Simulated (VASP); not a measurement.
# RbLuS2 (R-3m) in VASP: a series of runs

RbLuS2 is run at these levels: PBEsol; tasks: electric field gradients.

Program: VASP 6.6.1. These are calculated values, not measurements. Logs are shortened: lines on timing, memory, paths and dates and some standing lists are left out, and cuts for length are marked.

## (1) The cell of the first run

The structure is trigonal, space group R-3m (No. 166). The conventional cell has a = 3.991 Å, b = 3.991 Å, c = 22.838 Å, α = 90.00°, β = 90.00°, γ = 120.00°. Within 4.5 Å of Rb (site symmetry -3m) lie 6 S at 3.29 Å and 6 Rb at 3.99 Å and 6 Lu at 4.45 Å. Lu (site symmetry -3m) has 6 S at 2.72 Å within 3.6 Å. S (site symmetry 3m) has 3 Lu at 2.72 Å and 3 Rb at 3.29 Å and 3 S at 3.71 Å within 3.8 Å.

## (2) Electric field gradients, PBEsol

File INCAR:

```
  PREC = Accurate
  ENCUT = 520
  EDIFF = 1E-8
  ISMEAR = -1
  SIGMA = 0.01
  LREAL = F
  LASPH = T
  NELM = 80
  ALGO = Normal
  ISIF = 2
  LWAVE = F
  LCHARG = F
  GGA = PS
  LEFG = T
  NBANDS = 31
```

File KPOINTS:

```
regular mesh
0
Gamma
  9 9 9
```

File POSCAR:

```
RbLuS2
1.0
    1.9954984008      1.1521015389      7.6126700000
   -1.9954984008      1.1521015389      7.6126700000
    0.0000000000     -2.3042030777      7.6126700000
Rb Lu S
1 1 2
Direct
    0.0000000000      0.0000000000      0.0000000000
    0.5000000000      0.5000000000      0.5000000000
    0.2303000000      0.2303000000      0.2303000000
    0.7697000000      0.7697000000      0.7697000000
```

Potentials or basis: VASP PAW PBE potentials, release 64 (Rb_sv, Lu, S).

Launch:

```console
cat potpaw_PBE.64/Rb_sv/POTCAR potpaw_PBE.64/Lu/POTCAR potpaw_PBE.64/S/POTCAR > POTCAR
mpirun -np 1 vasp_std > vasp.out
```

OUTCAR:

```text
PREC = Accurate
   ENCUT = 520
   EDIFF = 1E-8
   ISMEAR = -1
   LREAL = F
   LASPH = T
   NELM = 80
   ISIF = 2
   GGA = PS

 ion  position               nearest neighbor table
   1  0.000  0.000  0.000-   4 3.29   3 3.29   4 3.29   4 3.29   3 3.29   3 3.29   2 4.45   2 4.45
                             2 4.45   2 4.45   2 4.45   2 4.45
   2  0.500  0.500  0.500-   3 2.72   4 2.72   3 2.72   3 2.72   4 2.72   4 2.72   1 4.45   1 4.45
                             1 4.45   1 4.45   1 4.45   1 4.45
   3  0.230  0.230  0.230-   2 2.72   2 2.72   2 2.72   1 3.29   1 3.29   1 3.29
   4  0.770  0.770  0.770-   2 2.72   2 2.72   2 2.72   1 3.29   1 3.29   1 3.29

  LATTYP: Found a trigonal (rhomboedric) cell.
 ALAT       =     7.9537473151
 COS(alpha) =     0.8741105940

  Lattice vectors:

 A1 = (   1.9954984008,   1.1521015389,   7.6126700000)
 A2 = (  -1.9954984008,   1.1521015389,   7.6126700000)
 A3 = (   0.0000000000,  -2.3042030777,   7.6126700000)

Analysis of symmetry for initial positions (statically):
=====================================================================
 Subroutine PRICEL returns:
 Original cell was already a primitive cell.

 Routine SETGRP: Setting up the symmetry group for a
 trigonal (rhombohedral) supercell.

 Subroutine GETGRP returns: Found 12 space group operations
 (whereof 12 operations were pure point group operations)
 out of a pool of 12 trial point group operations.

The static configuration has the point symmetry D_3d.

Analysis of symmetry for dynamics (positions and initial velocities):
=====================================================================
 Subroutine PRICEL returns:
 Original cell was already a primitive cell.

 Routine SETGRP: Setting up the symmetry group for a
 trigonal (rhombohedral) supercell.

 Subroutine GETGRP returns: Found 12 space group operations
 (whereof 12 operations were pure point group operations)
 out of a pool of 12 trial point group operations.

The dynamic configuration has the point symmetry D_3d.

[... 143 lines left out ...]
  ext. energy  EPLUGINS =         0.00000000
  ---------------------------------------------------
  free energy    TOTEN  =       -22.10094028 eV

  energy without entropy =      -22.10094028  energy(sigma->0) =      -22.10094028

 E-fermi :   1.9569     XC(G=0):  -9.4118

 val. band max:        1.6794049325   @ k =   0.0000   0.0000   0.0000
 cond. band min:       3.8836636831   @ k =  -0.4444  -0.4444   0.1111
 fundamental gap:      2.2042587507
 Fermi energy:         1.9569484711

 k-point     1 :       0.0000    0.0000    0.0000
  band No.  band energies     occupation
      1     -53.3564      2.00000
      2     -24.2697      2.00000
      3     -24.0806      2.00000
      4     -23.9710      2.00000
      5     -23.9710      2.00000
      6      -9.9956      2.00000
[... 805 lines left out ...]
     30       8.1688      0.00000
     31       8.6805      0.00000

 [... further k-points ...]

------------------------ aborting loop because EDIFF is reached ----------------------------------------

  FORCE on cell =-STRESS in cart. coord.  units (eV):
  Direction    XX          YY          ZZ          XY          YZ          ZX
  --------------------------------------------------------------------------------------
  -------------------------------------------------------------------------------------
  Total       -1.3297551     -1.3297551     -1.1393181      0.0000000     -0.0000000      0.0000000
  in kB      -20.2885888    -20.2885888    -17.3830180      0.0000000     -0.0000000      0.0000000
  external PRESSURE =     -19.3200652 kB  Pullay stress =       0.0000000 kB

 VOLUME and BASIS-vectors are now :
 -----------------------------------------------------------------------------
  energy-cutoff  :      520.00
  volume of cell :      105.01
      direct lattice vectors                 reciprocal lattice vectors
     1.995498401  1.152101539  7.612670000     0.250563969  0.144663175  0.043786652
    -1.995498401  1.152101539  7.612670000    -0.250563969  0.144663175  0.043786652
     0.000000000 -2.304203078  7.612670000     0.000000000 -0.289326350  0.043786652

 POSITION                                       TOTAL-FORCE (eV/Angst)
 -----------------------------------------------------------------------------------
      0.00000      0.00000      0.00000        -0.000000     -0.000000      0.000000
      0.00000      0.00000     11.41900         0.000000     -0.000000      0.000000
      0.00000      0.00000      5.25959         0.000000     -0.000000     -0.178066
      0.00000      0.00000     17.57842         0.000000      0.000000      0.178066
 -----------------------------------------------------------------------------------
    total drift:                               -0.000000      0.000000      0.000000

  FREE ENERGIE OF THE ION-ELECTRON SYSTEM (eV)
  ---------------------------------------------------
  free  energy   TOTEN  =       -22.1009402818 eV

  energy  without entropy=      -22.1009402818  energy(sigma->0) =      -22.10094028

 Electric field gradients (V/A^2)
---------------------------------------------------------------------
 ion       V_xx      V_yy      V_zz      V_xy      V_xz      V_yz
---------------------------------------------------------------------
   1      27.913    27.913   -55.826     0.000     0.000    -0.000
   2     -19.015   -19.015    38.030     0.000     0.000    -0.000
   3       1.998     1.998    -3.995     0.000     0.000    -0.000
   4       1.998     1.998    -3.995     0.000    -0.000    -0.000
---------------------------------------------------------------------

 Electric field gradients after diagonalization (V/A^2)
 (convention: |V_zz| > |V_xx| > |V_yy|)
----------------------------------------------------------------------
 ion       V_xx      V_yy      V_zz     asymmetry (V_yy - V_xx)/ V_zz
----------------------------------------------------------------------
   1      27.913    27.913   -55.826       0.000
   2     -19.015   -19.015    38.030       0.000
   3       1.998     1.998    -3.995       0.000
   4       1.998     1.998    -3.995       0.000
----------------------------------------------------------------------

           NMR quadrupolar parameters

 Cq : quadrupolar parameter    Cq=e*Q*V_zz/h
 eta: asymmetry parameters     (V_yy - V_xx)/ V_zz
 Q  : nuclear electric quadrupole moment in mb (millibarn)
----------------------------------------------------------------------
 ion       Cq(MHz)       eta       Q (mb)
----------------------------------------------------------------------
   1      -0.135       0.000       1.000
   2       0.092       0.000       1.000
   3      -0.010       0.000       1.000
   4      -0.010       0.000       1.000
----------------------------------------------------------------------
```

OSZICAR:

```text
N       E                     dE             d eps       ncg     rms          rms(c)
DAV:   1     0.321666933337E+03    0.32167E+03   -0.19350E+04  7715   0.386E+03
DAV:   2     0.182971995313E+02   -0.30337E+03   -0.28491E+03  6760   0.628E+02
DAV:   3    -0.201443068535E+02   -0.38442E+02   -0.37647E+02  6906   0.118E+02
[... 11 lines left out ...]
DAV:  15    -0.221009401799E+02    0.32443E-06   -0.68395E-06  7680   0.202E-02    0.324E-03
DAV:  16    -0.221009401668E+02    0.13039E-07   -0.18638E-06  7331   0.108E-02    0.281E-03
DAV:  17    -0.221009402947E+02   -0.12791E-06   -0.99470E-08  6871   0.185E-03    0.550E-04
DAV:  18    -0.221009402772E+02    0.17517E-07   -0.28408E-08  5968   0.138E-03    0.275E-04
DAV:  19    -0.221009402818E+02   -0.45911E-08   -0.39305E-09  4112   0.375E-04
   1 F= -.22100940E+02 E0= -.22100940E+02  d E =-.236038E-14
```

stdout:

```text
POSCAR found type information on POSCAR RbLuS
 POSCAR found :  3 types and       4 ions
 scaLAPACK will be used
 -----------------------------------------------------------------------------
|                                                                             |
|                                                                             |
|     You enforced a specific xc type in the INCAR file but a different       |
|     I HOPE YOU KNOW WHAT YOU ARE DOING!                                     |
|                                                                             |
 -----------------------------------------------------------------------------

 LDA part: xc-table for (Slater+PW92), standard interpolation
 POSCAR, INCAR and KPOINTS ok, starting setup
 FFT: planning ... GRIDC
 FFT: planning ... GRID_SOFT
 FFT: planning ... GRID
 WAVECAR not read
 entering main loop
ion   1

ion   2

ion   3

ion   4
```

Wall time 18 min (1 thread of Intel Xeon Platinum 8375C at 2.90GHz (Ice Lake), shared host); peak memory 0.71 GiB.

Results:

- Free energy: -22.1009 eV
- Pressure: -1.9 GPa
- Largest force: 0.178 eV/Å
- Band gap on the k mesh: 2.20 eV (least direct gap 2.97 eV)
- Largest electric field gradient by atom: Rb -55.8; Lu +38.0; S -4.0 V/Å²

Forces in eV/Å, atoms in the order of the input:
```
Rb   0.000  0.000  0.000
Lu   0.000  0.000  0.000
S    0.000  0.000 -0.178
S    0.000  0.000  0.178
```

Electric field gradients, principal values (V/Å²):
```csv
atom,least,middle,greatest (by size)
1 Rb,27.913,27.913,-55.826
2 Lu,-19.015,-19.015,38.030
3 S,1.998,1.998,-3.995
4 S,1.998,1.998,-3.995
```

Caveat: without QUAD_EFG the Cq values of the log hold for a quadrupole moment of 1 mb, not for the nuclei; the PAW data sets were made with another functional, which shifts forces and pressure a little; spin-orbit coupling is left out, which moves the levels of the heavy elements; an odd mesh through Γ misses points on the zone boundary, where band edges can lie.

## (3) Electric field gradients, PBEsol (25.20 Å³/atom)

This run uses another cell than the first one, of 25.20 Å³/atom.

File INCAR:

```
SYSTEM = RbLuS2
PREC = Accurate
ENCUT = 520
EDIFF = 1E-8
ISMEAR = -1
SIGMA = 0.01
LREAL = .False.
LASPH = .True.
NELM = 60
ALGO = Normal
ISIF = 2
LWAVE = .False.
LCHARG = .False.
GGA = PS
LEFG = .True.
NBANDS = 31
```

File KPOINTS:

```
regular mesh
0
Gamma
  9 9 9
  0 0 0
```

File POSCAR:

```
RbLuS2
1.0
    1.9685289001      1.1365306904      7.5097834688
   -1.9685289001      1.1365306904      7.5097834688
    0.0000000000     -2.2730613808      7.5097834688
Rb Lu S
1 1 2
Direct
    0.0000000000      0.0000000000      0.0000000000
    0.5000000000      0.5000000000      0.5000000000
    0.2303000000      0.2303000000      0.2303000000
    0.7697000000      0.7697000000      0.7697000000
```

Potentials or basis: VASP PAW PBE potentials, release 64 (Rb_sv, Lu, S).

Launch:

```console
cat potpaw_PBE.64/Rb_sv/POTCAR potpaw_PBE.64/Lu/POTCAR potpaw_PBE.64/S/POTCAR > POTCAR
mpirun -np 1 vasp_std > vasp.out
```

OUTCAR:

```text
SYSTEM = RbLuS2
   PREC = Accurate
   ENCUT = 520
   EDIFF = 1E-8
   ISMEAR = -1
   LREAL = .False.
   LASPH = .True.
   NELM = 60
   ISIF = 2
   GGA = PS

 ion  position               nearest neighbor table
   1  0.000  0.000  0.000-   4 3.25   4 3.25   3 3.25   3 3.25   4 3.25   3 3.25   2 4.39   2 4.39
                             2 4.39   2 4.39   2 4.39   2 4.39
   2  0.500  0.500  0.500-   3 2.69   3 2.69   4 2.69   4 2.69   3 2.69   4 2.69   1 4.39   1 4.39
                             1 4.39   1 4.39   1 4.39   1 4.39
   3  0.230  0.230  0.230-   2 2.69   2 2.69   2 2.69   1 3.25   1 3.25   1 3.25
   4  0.770  0.770  0.770-   2 2.69   2 2.69   2 2.69   1 3.25   1 3.25   1 3.25

  LATTYP: Found a trigonal (rhomboedric) cell.
 ALAT       =     7.8462510659
 COS(alpha) =     0.8741105940

  Lattice vectors:

 A1 = (   1.9685289001,   1.1365306904,   7.5097834688)
 A2 = (  -1.9685289001,   1.1365306904,   7.5097834688)
 A3 = (   0.0000000000,  -2.2730613808,   7.5097834688)

Analysis of symmetry for initial positions (statically):
=====================================================================
 Subroutine PRICEL returns:
 Original cell was already a primitive cell.

 Routine SETGRP: Setting up the symmetry group for a
[... 1020 lines left out ...]
      0.00000      0.00000     17.34084         0.000000      0.000000     -0.027710
 -----------------------------------------------------------------------------------
    total drift:                               -0.000000      0.000000      0.000000

  FREE ENERGIE OF THE ION-ELECTRON SYSTEM (eV)
  ---------------------------------------------------
  free  energy   TOTEN  =       -22.1222531112 eV

  energy  without entropy=      -22.1222531112  energy(sigma->0) =      -22.12225311

 Electric field gradients (V/A^2)
---------------------------------------------------------------------
 ion       V_xx      V_yy      V_zz      V_xy      V_xz      V_yz
---------------------------------------------------------------------
   1      29.293    29.293   -58.586    -0.000     0.000     0.000
   2     -18.373   -18.373    36.746     0.000     0.000     0.000
   3       1.824     1.824    -3.649     0.000     0.000     0.000
   4       1.824     1.824    -3.649     0.000    -0.000     0.000
---------------------------------------------------------------------

 Electric field gradients after diagonalization (V/A^2)
 (convention: |V_zz| > |V_xx| > |V_yy|)
----------------------------------------------------------------------
 ion       V_xx      V_yy      V_zz     asymmetry (V_yy - V_xx)/ V_zz
----------------------------------------------------------------------
   1      29.293    29.293   -58.586       0.000
   2     -18.373   -18.373    36.746       0.000
   3       1.824     1.824    -3.649       0.000
   4       1.824     1.824    -3.649       0.000
----------------------------------------------------------------------

           NMR quadrupolar parameters

 Cq : quadrupolar parameter    Cq=e*Q*V_zz/h
 eta: asymmetry parameters     (V_yy - V_xx)/ V_zz
 Q  : nuclear electric quadrupole moment in mb (millibarn)
----------------------------------------------------------------------
 ion       Cq(MHz)       eta       Q (mb)
----------------------------------------------------------------------
   1      -0.142       0.000       1.000
   2       0.089       0.000       1.000
   3      -0.009       0.000       1.000
   4      -0.009       0.000       1.000
----------------------------------------------------------------------
```

stdout:

```text
POSCAR found type information on POSCAR RbLuS
 POSCAR found :  3 types and       4 ions
 scaLAPACK will be used
 -----------------------------------------------------------------------------
|                                                                             |
|                                                                             |
|     You enforced a specific xc type in the INCAR file but a different       |
|     I HOPE YOU KNOW WHAT YOU ARE DOING!                                     |
|                                                                             |
 -----------------------------------------------------------------------------

 LDA part: xc-table for (Slater+PW92), standard interpolation
 POSCAR, INCAR and KPOINTS ok, starting setup
 FFT: planning ... GRIDC
 FFT: planning ... GRID_SOFT
 FFT: planning ... GRID
 WAVECAR not read
 entering main loop
ion   1

ion   2

ion   3

ion   4
```

Run time: 20 min. Hardware: 1 thread of Intel Xeon Platinum 8259CL at 2.50GHz (Skylake/Cascade Lake), shared host; peak memory 0.68 GiB.

What came out:

```
Free energy                             : -22.1223 eV
Pressure                                : 0.3 GPa
Largest force                           : 0.028 eV/Å
Band gap on the k mesh                  : 2.11 eV (least direct gap 2.91 eV)
Largest electric field gradient by atom : Rb -58.6; Lu +36.7; S -3.6 V/Å²
```

Forces on the atoms (eV/Å):
```
Rb   0.000  0.000  0.000
Lu   0.000  0.000  0.000
S    0.000  0.000  0.028
S    0.000  0.000 -0.028
```

Stress tensor (GPa, compression positive):
```
0.17 0.00 0.00
0.00 0.17 0.00
0.00 0.00 0.54
```

Levels at points of the mesh, in eV from the valence-band top:
| k point | band 20 | band 21 | band 22 | band 23 | band 24 | band 25 | band 26 | band 27 |
| --- | --- | --- | --- | --- | --- | --- | --- | --- |
| (0.00, 0.00, 0.00) | -1.83 | -0.27 | 0.00 | 0.00 | 3.14 | 3.63 | 3.63 | 3.64 |

Electric field gradients, principal values (V/Å²):
```tsv
atom	least	middle	greatest (by size)
1 Rb	29.293	29.293	-58.586
2 Lu	-18.373	-18.373	36.746
3 S	1.824	1.824	-3.649
4 S	1.824	1.824	-3.649
```

Caveat: without QUAD_EFG the Cq values of the log hold for a quadrupole moment of 1 mb, not for the nuclei; the PAW data sets were made with another functional, which shifts forces and pressure a little; spin-orbit coupling is left out, which moves the levels of the heavy elements; an odd mesh through Γ misses points on the zone boundary, where band edges can lie.

(Continued in part 2 of 2.)
